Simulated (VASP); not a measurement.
# In2CuSe3I (P1) in VASP: notebook, part 2 of 2

VASP 6.6.1.

### 3 Single point, PBEsol

INCAR reads:

```
  ALGO = Normal
  EDIFF = 1E-6
  ENCUT = 520
  GGA = PS
  ISIF = 2
  ISMEAR = -1
  LASPH = T
  LCHARG = F
  LREAL = Auto
  LWAVE = F
  NBANDS = 144
  NELM = 80
  PREC = Accurate
  SIGMA = 0.05
```

KPOINTS reads:

```
k-points
0
Gamma
  1 1 1
```

POSCAR reads:

```
In2CuSe3I
1.0
  -14.3659770000      0.0000000000      0.0000000000
    0.0000000000     -8.4601740000      0.0000000000
   -1.2900170000      0.0000000000      7.2757620000
In Cu Se I
8 4 12 4
Direct
    0.0323557504      0.6279185274      1.1477973029
    0.2701079323      0.0375878794      0.0437479951
    0.7088024913      0.0222099451      1.0166220390
    0.9411329685      0.1207658377      0.1426379807
    0.0604024997      1.2268660195      0.7077884076
    0.2922763158      0.5732742613     -0.3562238567
    0.5249040104      0.4103343501      1.0349019113
    0.7831756858      0.4940796726      0.0172215639
    0.8211436818      0.2031991304      0.7899653672
    0.5276088082     -0.2704554303     -0.1472972865
    0.4840945575      0.8641193432      0.1635704961
    0.3331739337      0.2596755102      0.4468397949
    0.5229213472      0.0955299501      0.0136617993
    0.7895769659      0.2227968361      0.2897291033
    0.2459273623      0.1322076827      0.6914739652
    0.0762974336      0.3123221816      0.0555130858
    0.3198752375     -0.1762138698      0.2801356064
    0.9022377400     -0.0236283556      0.8188833005
    0.3728804441      0.5703783397     -0.0268150607
    0.6327351658      0.6969242004      0.0582481945
    0.1779101318      0.7311197146      0.9397915985
   -0.1483949129      0.6852223134      0.2149877910
    0.2752780204      0.3706779553      0.1918287047
    0.7125094326      0.3998026518      0.7689091534
    0.9622678716      0.5036539438      0.6979612582
    0.4696863443     -0.2072888808      0.5771216816
    1.0811774082      0.9242481301      0.3865299607
    0.5000850527      0.3377590106      0.4002192485
```

Potentials or basis: VASP PAW PBE potentials, release 64 (In_d, Cu, Se, I).

Launch:

```console
> cat potpaw_PBE.64/In_d/POTCAR potpaw_PBE.64/Cu/POTCAR potpaw_PBE.64/Se/POTCAR potpaw_PBE.64/I/POTCAR > POTCAR
> mpirun -np 1 vasp_gam > vasp.out
```

OUTCAR:

```text
EDIFF = 1E-6
   ENCUT = 520
   GGA = PS
   ISIF = 2
   ISMEAR = -1
   LASPH = T
   LREAL = Auto
   NELM = 80
   PREC = Accurate

 ion  position               nearest neighbor table
   1  0.032  0.628  0.148-  21 2.52  22 2.60  16 2.80  27 3.21  25 3.79
   2  0.270  0.038  0.044-  17 2.70  15 2.80  23 3.03  21 3.07  27 3.51
   3  0.709  0.022  0.017-   9 2.61  13 2.75  18 2.93  20 2.96  14 3.02   4 3.71
   4  0.941  0.121  0.143-  14 2.42  16 2.52  18 2.83  27 3.37   5 3.48   3 3.71
   5  0.060  0.227  0.708-  16 2.72  25 2.74  15 2.77  18 3.11   9 3.39  27 3.47   4 3.48
   6  0.292  0.573  0.644-  21 2.83  19 2.87  12 3.03  26 3.12  17 3.39  28 3.77
   7  0.525  0.410  0.035-  13 2.67  19 2.68  28 2.73  20 2.90  10 3.01  24 3.05   8 3.76
   8  0.783  0.494  0.017-  24 2.38  22 2.49  20 2.73   9 2.98  14 3.07  25 3.17   7 3.76
   9  0.821  0.203  0.790-  18 2.27  24 2.30   3 2.61   8 2.98   5 3.39
  10  0.528  0.730  0.853-  20 2.34  26 2.39  11 2.54  19 2.62   7 3.01
  11  0.484  0.864  0.164-  13 2.27  17 2.39  10 2.54  20 2.57  26 3.09
  12  0.333  0.260  0.447-  15 2.28  23 2.38  28 2.45   6 3.03
  13  0.523  0.096  0.014-  11 2.27   7 2.67   3 2.75
  14  0.790  0.223  0.290-   4 2.42   3 3.02   8 3.07
  15  0.246  0.132  0.691-  12 2.28   5 2.77   2 2.80
  16  0.076  0.312  0.056-   4 2.52   5 2.72   1 2.80
[... 240 lines left out ...]
      5     -12.0246      2.00000
      6     -12.0019      2.00000
[... 128 lines left out ...]
    135       5.3730      0.00000
    136       5.5708      0.00000
 [bands above 136 left out]

------------------------ aborting loop because EDIFF is reached ----------------------------------------

  FORCE on cell =-STRESS in cart. coord.  units (eV):
  Direction    XX          YY          ZZ          XY          YZ          ZX
  --------------------------------------------------------------------------------------
  -------------------------------------------------------------------------------------
  Total        0.5058501      0.5661797     -9.0630482     -1.9618896     -3.8249339      3.0441361
  in kB        0.9165149      1.0258218    -16.4207098     -3.5546120     -6.9301330      5.5154595
  external PRESSURE =      -4.8261244 kB  Pullay stress =       0.0000000 kB

 VOLUME and BASIS-vectors are now :
 -----------------------------------------------------------------------------
  energy-cutoff  :      520.00
  volume of cell :      884.29
      direct lattice vectors                 reciprocal lattice vectors
   -14.365977000  0.000000000  0.000000000    -0.069608910  0.000000000 -0.012341893
     0.000000000 -8.460174000  0.000000000     0.000000000 -0.118200879  0.000000000
    -1.290017000  0.000000000  7.275762000     0.000000000  0.000000000  0.137442649

 POSITION                                       TOTAL-FORCE (eV/Angst)
 -----------------------------------------------------------------------------------
     -0.65548     -5.31230      1.07534         0.480352      0.316955      0.013957
     -3.93680     -0.31800      0.31830         0.035289     -0.177453      0.276059
    -10.20408     -0.18790      0.12094         0.406815      0.060347      0.425000
    -13.70430     -1.02170      1.03780        -0.636048      0.863196     -0.646574
     -1.78080     -1.91933      5.14970        -0.676016      0.964829     -0.021929
     -5.02932     -4.85000      4.68396         0.150688      0.029571     -0.328309
[... 20 lines left out ...]
     -1.66482     -7.81930      2.81230         0.970205     -0.239828     -0.406408
     -7.70050     -2.85750      2.91190        -0.918850     -0.210947      1.356510
 -----------------------------------------------------------------------------------
    total drift:                               -0.014529      0.016239     -0.034762

  FREE ENERGIE OF THE ION-ELECTRON SYSTEM (eV)
  ---------------------------------------------------
  free  energy   TOTEN  =       -96.6612969044 eV

  energy  without entropy=      -96.6268365944  energy(sigma->0) =      -96.64406675
```

OSZICAR:

```text
N       E                     dE             d eps       ncg     rms          rms(c)
DAV:   1     0.345144362586E+04    0.34514E+04   -0.11261E+05   296   0.202E+03
DAV:   2     0.751179677067E+03   -0.27003E+04   -0.26498E+04   288   0.565E+02
DAV:   3     0.168969952348E+02   -0.73428E+03   -0.69921E+03   328   0.271E+02
[... 15 lines left out ...]
DAV:  19    -0.966612940314E+02   -0.30361E-04   -0.42968E-04   432   0.116E-01    0.556E-02
DAV:  20    -0.966612945802E+02   -0.54886E-06   -0.37064E-05   368   0.450E-02    0.387E-02
DAV:  21    -0.966612951600E+02   -0.57982E-06   -0.45915E-05   392   0.897E-02    0.122E-02
DAV:  22    -0.966612969064E+02   -0.17464E-05   -0.17624E-05   336   0.217E-02    0.805E-03
DAV:  23    -0.966612969044E+02    0.19973E-08   -0.34461E-06   232   0.226E-02
   1 F= -.96661297E+02 E0= -.96644067E+02  d E =-.344603E-01
```

stdout:

```text
POSCAR found type information on POSCAR InCuSeI
 POSCAR found :  4 types and      28 ions
 scaLAPACK will be used
 -----------------------------------------------------------------------------
|                                                                             |
|                                                                             |
|     You enforced a specific xc type in the INCAR file but a different       |
|     I HOPE YOU KNOW WHAT YOU ARE DOING!                                     |
|                                                                             |
 -----------------------------------------------------------------------------

 LDA part: xc-table for (Slater+PW92), standard interpolation
 POSCAR, INCAR and KPOINTS ok, starting setup
 FFT: planning ... GRIDC
 FFT: planning ... GRID_SOFT
 FFT: planning ... GRID
 WAVECAR not read
 entering main loop
```

Run time: 5.3 min. Hardware: 1 thread of Intel Xeon Platinum 8488C (Sapphire Rapids), shared host; peak memory 0.78 GiB.

Results:

| Item | Value |
| --- | --- |
| Free energy | -96.6613 eV |
| Pressure | -0.5 GPa |
| Largest force | 1.780 eV/Å |

Forces on the atoms (eV/Å):
```
In   0.480  0.317  0.014
In   0.035 -0.177  0.276
In   0.407  0.060  0.425
In  -0.636  0.863 -0.647
In  -0.676  0.965 -0.022
In   0.151  0.030 -0.328
In  -0.130  0.100 -0.969
In  -1.059 -0.182  1.311
Cu   0.185 -0.177 -0.417
Cu  -0.252  0.080  0.315
Cu   0.389  0.685  0.708
Cu   0.535 -0.315 -0.107
Se  -0.916  0.317 -1.012
Se   1.548  0.082  0.126
Se   0.303  0.050 -0.194
Se  -0.480 -0.162  0.517
Se  -0.707 -0.743 -0.495
Se  -0.336 -0.579  0.826
Se  -0.167  1.175  0.760
Se   0.811 -1.537  0.383
Se  -0.166 -0.486 -0.524
Se  -0.677  0.013  0.152
Se   0.105  0.278 -0.253
Se   1.111  0.680 -0.928
I    0.067 -0.593 -0.728
I    0.023 -0.292 -0.139
I    0.970 -0.240 -0.406
I   -0.919 -0.211  1.357
```

Stress tensor (GPa, compression positive):
```
 0.09 -0.36  0.55
-0.36  0.10 -0.69
 0.55 -0.69 -1.64
```

Caveat: the k points lie up to 0.86 Å⁻¹ apart; the atoms stand as in a frame of molecular dynamics; the PAW data sets were made with another functional, which shifts forces and pressure a little; spin-orbit coupling is left out, which moves the levels of the heavy elements.

### 4 Single point, PBEsol

INCAR reads:

```
  ALGO = Normal
  EDIFF = 1E-7
  ENCUT = 520
  GGA = PS
  ISIF = 2
  ISMEAR = -1
  LASPH = True
  LCHARG = True
  LELF = True
  LREAL = Auto
  LVHAR = True
  LWAVE = False
  NBANDS = 144
  NELM = 60
  PREC = Accurate
  SIGMA = 0.05
```

KPOINTS is that of step 3.

POSCAR reads:

```
In2CuSe3I
1.0
  -14.3659770000      0.0000000000      0.0000000000
    0.0000000000     -8.4601740000      0.0000000000
   -1.2900170000      0.0000000000      7.2757620000
In Cu Se I
8 4 12 4
Direct
    0.0140180749      0.6290414358      1.1803849549
    0.3451759583     -0.1006598682     -0.0769678832
    0.7567391227     -0.0396091144      1.0606861522
    0.9342011943      0.2046057209      0.1299107915
    0.0936504728      1.2488513830      0.5177602016
    0.2469428500      0.4793873034     -0.1706762811
    0.5441092789      0.3408913339      0.8199416089
    0.7134691110      0.4547424202      0.0594714341
    0.8108879396      0.2480918241      0.7537904621
    0.5108710842     -0.3217782518     -0.0141565928
    0.5006201154      1.0369172076      0.2334875715
    0.2993121885      0.2693679823      0.2989789935
    0.5979461771      0.0408502236     -0.0454110511
    0.7610352734      0.1881048782      0.3314566914
    0.2514637838      0.1451861392      0.6253228184
    0.0891377522      0.3243077506      0.1673226804
    0.3267467315      0.0178246925      0.2299690397
    0.9118675449      0.0617717792      0.8547420875
    0.3763131262      0.5205566694      0.0641032513
    0.6208526788      0.7163327846      0.1801873123
    0.1659270625      0.7650433667      0.9167287220
   -0.1672981728      0.6683077677      0.2177503882
    0.2187434929      0.4660542443      0.4369989013
    0.7254597157      0.4570355172      0.6656210030
    0.9627330793      0.4926612620      0.6531686990
    0.4666252655     -0.2507749841      0.6196601813
    1.0453013576      0.9616114279      0.3700918199
    0.5299463898      0.3138706131      0.4042600624
```

Launch:

```console
> cat potpaw_PBE.64/In_d/POTCAR potpaw_PBE.64/Cu/POTCAR potpaw_PBE.64/Se/POTCAR potpaw_PBE.64/I/POTCAR > POTCAR
> mpirun -np 1 vasp_gam > vasp.out
```

Run time: 5.9 min. Hardware: 1 thread of Intel Xeon Platinum 8488C (Sapphire Rapids), shared host; peak memory 0.78 GiB.

Results (log left out):

- Free energy: -96.9509 eV
- Pressure: -1.2 GPa
- Largest force: 2.277 eV/Å

Forces in eV/Å, atoms in the order of the input:
```
In  -0.407 -0.164 -0.291
In   0.843  0.485 -1.251
In   0.146  0.354  0.924
In   0.449 -0.178  1.538
In   0.201  0.258  0.746
In   0.124  0.083 -0.424
In  -0.364  0.084 -0.019
In  -0.799 -0.078  0.050
Cu  -0.078 -0.347  0.075
Cu   0.025  0.026  0.027
Cu   0.694 -0.237  0.088
Cu  -0.609 -0.114 -0.034
Se   0.458 -0.531 -0.512
Se  -0.642 -0.069 -0.938
Se  -0.419 -0.275  0.705
Se  -0.031 -1.078 -0.972
Se  -1.095  0.743  1.081
Se   0.406  0.709 -1.702
Se  -0.421  0.836 -0.687
Se   0.725 -0.210 -0.313
Se   0.056  0.368  0.135
Se  -0.207  0.065 -0.359
Se  -0.265 -2.109  0.816
Se   0.549  0.323  1.251
I   -0.279 -0.123 -0.010
I   -0.190 -0.142  0.247
I    0.545  0.902 -0.198
I    0.586  0.422  0.029
```

Stress tensor (GPa, compression positive):
```
-0.06  0.41  0.54
 0.41 -0.47 -1.03
 0.54 -1.03 -3.10
```

Levels at points of the mesh, in eV from the Fermi level:
```tsv
k point	band 122	band 123	band 124	band 125	band 126	band 127
(0.00, 0.00, 0.00)	-0.34	-0.28	-0.23	0.21	0.59	0.68
```

Caveat: the k points lie up to 0.86 Å⁻¹ apart; the atoms stand as in a frame of molecular dynamics; the PAW data sets were made with another functional, which shifts forces and pressure a little; spin-orbit coupling is left out, which moves the levels of the heavy elements.

### 5 Overview

| cell | pressure (GPa) | largest force (eV/Å) |
| --- | --- | --- |
| as given, atomic positions A | -1.0 | 2.00 |
| as given, atomic positions B | -0.5 | 1.78 |
| as given, atomic positions C | -1.2 | 2.28 |

Alike in all rows: task single point; level PBEsol; potentials or basis VASP PAW PBE potentials, release 64 (In_d, Cu, Se, I); no spin polarisation; k mesh 1 × 1 × 1; cutoff (eV) 520; smearing fermi-dirac 0.05 eV.

Caveats: all runs use coarse meshes; the atoms stand as in a frame of molecular dynamics; the PAW data sets were made with another functional, which shifts forces and pressure a little; spin-orbit coupling is left out, which moves the levels of the heavy elements.

Absolute energies hang on the potentials; compare differences alone.
